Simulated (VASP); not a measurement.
# MgV2O4 (Fd-3m) in VASP: single point with r2SCAN

Aim: the single point of MgV2O4 with r2SCAN.

All numbers are computed with VASP 6.6.1; they aren't measurements. Logs are shortened: lines on timing, memory, paths and dates and some standing lists are left out, and cuts for length are marked.

## 1. The cell of the first run

Symmetry: Fd-3m, No. 227, cubic system. The conventional cell has a = 8.420 Å, b = 8.420 Å, c = 8.420 Å, α = 90.00°, β = 90.00°, γ = 90.00°. Within 2.6 Å of Mg (site symmetry -43m) lie 4 O at 1.95 Å. Within 2.7 Å of V (site symmetry -3m) lie 6 O at 2.03 Å. Within 2.6 Å of O (site symmetry 3m) lie 1 Mg at 1.95 Å and 3 V at 2.03 Å.

## 2. Single point, r2SCAN

POSCAR reads:

```
MgV2O4
1.0
    0.0000000000      4.2100000000      4.2100000000
    4.2100000000      0.0000000000      4.2100000000
    4.2100000000      4.2100000000      0.0000000000
Mg V O
2 4 8
Direct
    0.0000000000      0.0000000000      0.0000000000
    0.2500000000      0.2500000000      0.2500000000
    0.6250000000      0.6250000000      0.6250000000
    0.1250000000      0.6250000000      0.6250000000
    0.6250000000      0.6250000000      0.1250000000
    0.6250000000      0.1250000000      0.6250000000
    0.3840000000      0.3840000000      0.3840000000
    0.4020000000      0.8660000000      0.8660000000
    0.3840000000      0.3840000000      0.8480000000
    0.8660000000      0.4020000000      0.8660000000
    0.8480000000      0.3840000000      0.3840000000
    0.8660000000      0.8660000000      0.8660000000
    0.3840000000      0.8480000000      0.3840000000
    0.8660000000      0.8660000000      0.4020000000
```

INCAR.step1 reads:

```
ALGO = Normal
EDIFF = 1E-4
ENCUT = 520
GGA = PE
ISMEAR = -1
LASPH = True
LCHARG = False
LREAL = False
LWAVE = True
NBANDS = 65
NELM = 80
PREC = Accurate
SIGMA = 0.05
```

INCAR.step2 reads:

```
ALGO = Normal
EDIFF = 1E-6
ENCUT = 520
ISIF = 2
ISMEAR = -1
ISTART = 1
LASPH = True
LCHARG = False
LMIXTAU = True
LREAL = False
LWAVE = False
METAGGA = R2SCAN
NBANDS = 65
NELM = 80
PREC = Accurate
SIGMA = 0.05
```

KPOINTS reads:

```
k-points
0
Gamma
  6 6 6
```

Potentials or basis: VASP PAW PBE potentials, release 64 (Mg, V_sv, O).

Started as:

```
$ cat potpaw_PBE.64/Mg/POTCAR potpaw_PBE.64/V_sv/POTCAR potpaw_PBE.64/O/POTCAR > POTCAR
$ cp INCAR.step1 INCAR
$ mpirun -np 1 vasp_std > vasp.out
$ cp INCAR.step2 INCAR
$ mpirun -np 1 vasp_std > vasp.out
```

OUTCAR:

```text
EDIFF = 1E-6
   ENCUT = 520
   ISIF = 2
   ISMEAR = -1
   ISTART = 1
   LASPH = True
   LREAL = False
   METAGGA = R2SCAN
   NELM = 80
   PREC = Accurate

 ion  position               nearest neighbor table
   1  0.000  0.000  0.000-   8 1.95  10 1.95  12 1.95  14 1.95   2 3.65   2 3.65   2 3.65   2 3.65

   2  0.250  0.250  0.250-   7 1.95   9 1.95  11 1.95  13 1.95   1 3.65   1 3.65   1 3.65   1 3.65

   3  0.625  0.625  0.625-   8 2.03   9 2.03  10 2.03  11 2.03  13 2.03  14 2.03
   4  0.125  0.625  0.625-   7 2.03   9 2.03  10 2.03  12 2.03  13 2.03  14 2.03
   5  0.625  0.625  0.125-   7 2.03   8 2.03  10 2.03  11 2.03  12 2.03  13 2.03
   6  0.625  0.125  0.625-   7 2.03   8 2.03   9 2.03  11 2.03  12 2.03  14 2.03
   7  0.384  0.384  0.384-   2 1.95   4 2.03   5 2.03   6 2.03
   8  0.402  0.866  0.866-   1 1.95   3 2.03   5 2.03   6 2.03
   9  0.384  0.384  0.848-   2 1.95   3 2.03   4 2.03   6 2.03
  10  0.866  0.402  0.866-   1 1.95   3 2.03   4 2.03   5 2.03
  11  0.848  0.384  0.384-   2 1.95   3 2.03   5 2.03   6 2.03
  12  0.866  0.866  0.866-   1 1.95   4 2.03   5 2.03   6 2.03
  13  0.384  0.848  0.384-   2 1.95   3 2.03   4 2.03   5 2.03
  14  0.866  0.866  0.402-   1 1.95   3 2.03   4 2.03   6 2.03

  LATTYP: Found a face centered cubic cell.
 ALAT       =     8.4200000000

  Lattice vectors:

 A1 = (   0.0000000000,   4.2100000000,   4.2100000000)
 A2 = (   4.2100000000,   0.0000000000,   4.2100000000)
 A3 = (   4.2100000000,   4.2100000000,   0.0000000000)

Analysis of symmetry for initial positions (statically):
=====================================================================
 Subroutine PRICEL returns:
 Original cell was already a primitive cell.

 Routine SETGRP: Setting up the symmetry group for a
 face centered cubic supercell.

 Subroutine GETGRP returns: Found 48 space group operations
 (whereof 24 operations were pure point group operations)
 out of a pool of 48 trial point group operations.

The static configuration has the point symmetry T_d .
 The point group associated with its full space group is O_h .

Analysis of symmetry for dynamics (positions and initial velocities):
=====================================================================
 Subroutine PRICEL returns:
 Original cell was already a primitive cell.

 Routine SETGRP: Setting up the symmetry group for a
 face centered cubic supercell.

 Subroutine GETGRP returns: Found 48 space group operations
 (whereof 24 operations were pure point group operations)
 out of a pool of 48 trial point group operations.

The dynamic configuration has the point symmetry T_d .
 The point group associated with its full space group is O_h .

 Subroutine INISYM returns: Found 48 space group operations
 (whereof 24 operations are pure point group operations),
 and found     1 'primitive' translations

----------------------------------------------------------------------------------------

                                     Primitive cell

  volume of cell :     149.2369

  direct lattice vectors                    reciprocal lattice vectors
     0.000000000  4.210000000  4.210000000    -0.118764846  0.118764846  0.118764846
     4.210000000  0.000000000  4.210000000     0.118764846 -0.118764846  0.118764846
     4.210000000  4.210000000  0.000000000     0.118764846  0.118764846 -0.118764846

  length of vectors
     5.953839098  5.953839098  5.953839098     0.205706747  0.205706747  0.205706747

  position of ions in fractional coordinates (direct lattice)
     0.000000000  0.000000000  0.000000000
     0.250000000  0.250000000  0.250000000
     0.625000000  0.625000000  0.625000000
     0.125000000  0.625000000  0.625000000
     0.625000000  0.625000000  0.125000000
     0.625000000  0.125000000  0.625000000
     0.384000000  0.384000000  0.384000000
     0.402000000  0.866000000  0.866000000
     0.384000000  0.384000000  0.848000000
     0.866000000  0.402000000  0.866000000
     0.848000000  0.384000000  0.384000000
     0.866000000  0.866000000  0.866000000
     0.384000000  0.848000000  0.384000000
     0.866000000  0.866000000  0.402000000

  ion indices of the primitive-cell ions
   primitive index   ion index
                 1           1
                 2           2
                 3           3
                 4           4
                 5           5
                 6           6
                 7           7
                 8           8
                 9           9
                10          10
                11          11
                12          12
                13          13
                14          14

----------------------------------------------------------------------------------------

 KPOINTS: k-points

Automatic generation of k-mesh.
 Grid dimensions read from file:
 generate k-points for:    6    6    6

 Generating k-lattice:

  Cartesian coordinates                     Fractional coordinates (reciprocal lattice)
    -0.019794141  0.019794141  0.019794141     0.166666667  0.000000000  0.000000000
     0.019794141 -0.019794141  0.019794141     0.000000000  0.166666667  0.000000000
     0.019794141  0.019794141 -0.019794141     0.000000000  0.000000000  0.166666667

  Length of vectors
     0.034284458  0.034284458  0.034284458

  Shift w.r.t. Gamma in fractional coordinates (k-lattice)
     0.000000000  0.000000000  0.000000000

 Subroutine IBZKPT returns following result:
 ===========================================

 Found     16 irreducible k-points:

 Following reciprocal coordinates:
            Coordinates               Weight
  0.000000  0.000000  0.000000      1.000000
  0.166667  0.000000  0.000000      8.000000
  0.333333  0.000000  0.000000      8.000000
  0.500000  0.000000  0.000000      4.000000
  0.166667  0.166667  0.000000      6.000000
  0.333333  0.166667  0.000000     24.000000
[... 8 lines left out ...]
 -0.333333  0.333333  0.166667     24.000000
 -0.333333  0.500000  0.166667     12.000000
   k-points           NKPTS =     16   k-points in BZ     NKDIM =     16   number of bands    NBANDS=     65
   number of dos      NEDOS =    301   number of ions     NIONS =     14
   total plane-waves  NPLWV = 110592
   dimension x,y,z NGX =    48 NGY =   48 NGZ =   48
   dimension x,y,z NGXF=    96 NGYF=   96 NGZF=   96
   ions per type =               2   4   8
   NGX,Y,Z   is equivalent  to a cutoff of  13.40, 13.40, 13.40 a.u.
   NGXF,Y,Z  is equivalent  to a cutoff of  26.81, 26.81, 26.81 a.u.
 SYSTEM =  unknown system
   PREC   = accura    normal or accurate (medium, high low for compatibility)
   ISTART =      1    job   : 0-new  1-cont  2-samecut
   ICHARG =      0    charge: 1-file 2-atom 10-const
   ISPIN  =      1    spin polarized calculation?
   LNONCOLLINEAR =      F non collinear calculations
   LSORBIT =      F    spin-orbit coupling
   LASPH  =      T    aspherical Exc in radial PAW
   ENCUT  =  520.0 eV  38.22 Ry    6.18 a.u.  11.07 11.07 11.07*2*pi/ulx,y,z
   NELM   =     80;   NELMIN=  2; NELMDL=  0     # of ELM steps
   EDIFF  = 0.1E-05   stopping-criterion for ELM
   LREAL  =      F    real-space projection
   EDIFFG = 0.1E-04   stopping-criterion for IOM
   NSW    =      0    number of steps for IOM
   IBRION =     -1    ionic relax: 0-MD 1-quasi-New 2-CG
   NFREE  =      0    steps in history (QN), initial steepest desc. (CG)
   ISIF   =      2    stress and relaxation
   ISYM   =      2    0-nonsym 1-usesym 2-fastsym
   POTIM  = 0.5000    time-step for ionic-motion
   TEBEG  =    0.0;   TEEND  =   0.0 temperature during run
   PSTRESS=    0.0 pullay stress
   NELECT =     104.0000    total number of electrons
   NUPDOWN=      -1.0000    fix difference up-down
   EMIN   =  10.00;   EMAX   =-10.00  energy-range for DOS
   EFERMI =   0.00;   METHOD = LEGACY
   ISMEAR =    -1;   SIGMA  =   0.05  broadening in eV -4-tet -1-fermi 0-gaus
   EFERMI_NEDOS =   21; number of points for ismear=-14 and -15
   IALGO  =     38    algorithm
   IMIX   =      4    mixing-type and parameters
     AMIX     =   0.40;   BMIX     =  1.00
     AMIX_MAG =   1.60;   BMIX_MAG =  1.00
  volume/ion in A,a.u.               =      10.66        71.94
  Fermi-wavevector in a.u.,A,eV,Ry     =   1.451422  2.742791 28.662404  2.106627
  Thomas-Fermi vector in A             =   2.568921
   LORBIT       =      0    0 simple, 1 ext, 2 COOP (PROOUT), +10 PAW based schemes
   METAGGA = R2SCAN    functional components
   LHFCALC =     F    Hartree Fock is set to
   AEXX    =    0.0000 exact exchange contribution
   IVDW    =     0    specifies the selected vdW correction
   LEPSILON=     F    determine dielectric tensor
   LRPA    =     F    only Hartree local field effects (RPA)
 non-spin polarized calculation
  energy-cutoff  :      520.00
  volume of cell :      149.24
 maximum number of plane-waves:      4044
 NGX is ok and might be reduce to    48
   NGX = 23   NGY = 23   NGZ = 23

 number of electron     103.9999982 magnetization

 Free energy of the ion-electron system (eV)
  ---------------------------------------------------
  ext. energy  EPLUGINS =         0.00000000
  ---------------------------------------------------
  free energy    TOTEN  =      -148.15436979 eV

  energy without entropy =     -148.02289906  energy(sigma->0) =     -148.08863442

 E-fermi :   6.9586     XC(G=0): -11.8809

 val. band max:        6.9447554113   @ k =   0.3333   0.0000   0.0000
 cond. band min:       6.9680262622   @ k =  -0.3333   0.1667   0.0000
 fundamental gap:      0.0232708509
 Fermi energy:         6.9586074022

 k-point     1 :       0.0000    0.0000    0.0000
  band No.  band energies     occupation
      1     -61.1948      2.00000
      2     -61.1574      2.00000
      3     -61.1574      2.00000
      4     -61.1574      2.00000
      5     -34.2323      2.00000
      6     -34.0143      2.00000
[... 1061 lines left out ...]
     63       9.2647      0.00000
     64       9.2647      0.00000
 [bands above 64 left out]

------------------------ aborting loop because EDIFF is reached ----------------------------------------

  FORCE on cell =-STRESS in cart. coord.  units (eV):
  Direction    XX          YY          ZZ          XY          YZ          ZX
  --------------------------------------------------------------------------------------
  -------------------------------------------------------------------------------------
  Total       -7.8065547     -7.8065547     -7.8065547     -0.0000000     -0.0000000      0.0000000
  in kB      -83.8095884    -83.8095884    -83.8095884     -0.0000000     -0.0000000      0.0000000
  external PRESSURE =     -83.8095884 kB  Pullay stress =       0.0000000 kB

 VOLUME and BASIS-vectors are now :
 -----------------------------------------------------------------------------
  energy-cutoff  :      520.00
  volume of cell :      149.24
      direct lattice vectors                 reciprocal lattice vectors
     0.000000000  4.210000000  4.210000000    -0.118764846  0.118764846  0.118764846
     4.210000000  0.000000000  4.210000000     0.118764846 -0.118764846  0.118764846
     4.210000000  4.210000000  0.000000000     0.118764846  0.118764846 -0.118764846

 POSITION                                       TOTAL-FORCE (eV/Angst)
 -----------------------------------------------------------------------------------
      0.00000      0.00000      0.00000        -0.000000     -0.000000     -0.000000
      2.10500      2.10500      2.10500        -0.000000     -0.000000     -0.000000
      5.26250      5.26250      5.26250        -0.000000     -0.000000     -0.000000
      5.26250      3.15750      3.15750        -0.000000     -0.000000     -0.000000
      3.15750      3.15750      5.26250        -0.000000     -0.000000     -0.000000
      3.15750      5.26250      3.15750        -0.000000     -0.000000     -0.000000
      3.23328      3.23328      3.23328        -0.109541     -0.109541     -0.109541
      7.29172      5.33828      5.33828         0.109541     -0.109541     -0.109541
      5.18672      5.18672      3.23328         0.109541      0.109541     -0.109541
      5.33828      7.29172      5.33828        -0.109541      0.109541     -0.109541
      3.23328      5.18672      5.18672        -0.109541      0.109541      0.109541
      7.29172      7.29172      7.29172         0.109541      0.109541      0.109541
      5.18672      3.23328      5.18672         0.109541     -0.109541      0.109541
      5.33828      5.33828      7.29172        -0.109541     -0.109541      0.109541
 -----------------------------------------------------------------------------------
    total drift:                               -0.000000     -0.000000      0.000000

  FREE ENERGIE OF THE ION-ELECTRON SYSTEM (eV)
  ---------------------------------------------------
  free  energy   TOTEN  =      -148.1543697861 eV

  energy  without entropy=     -148.0228990598  energy(sigma->0) =     -148.08863442
```

It took 27 min on 1 thread of AMD EPYC, shared host; peak memory 0.41 GiB.

Results:

```yaml
Free_energy: -148.1544 eV
Pressure: -8.4 GPa
Largest_force: 0.190 eV/Å
Band_gap_on_the_k_mesh: zero (bands 52 and 53 overlap by 0.25 eV)
```

Forces on the atoms (eV/Å):
```
Mg   0.000  0.000  0.000
Mg   0.000  0.000  0.000
V    0.000  0.000  0.000
V    0.000  0.000  0.000
V    0.000  0.000  0.000
V    0.000  0.000  0.000
O   -0.110 -0.110 -0.110
O    0.110 -0.110 -0.110
O    0.110  0.110 -0.110
O   -0.110  0.110 -0.110
O   -0.110  0.110  0.110
O    0.110  0.110  0.110
O    0.110 -0.110  0.110
O   -0.110 -0.110  0.110
```

Caveat: the cell stands under tension; the PAW data sets were made with another functional, which shifts forces and pressure a little; the run has no spin polarisation; semilocal functionals often make such compounds metallic where correlation or magnetic order opens a gap, which also shifts bond lengths. With open d or f shells a metallic result of r2SCAN can be an artefact of self-interaction; +U or a hybrid may open a gap.
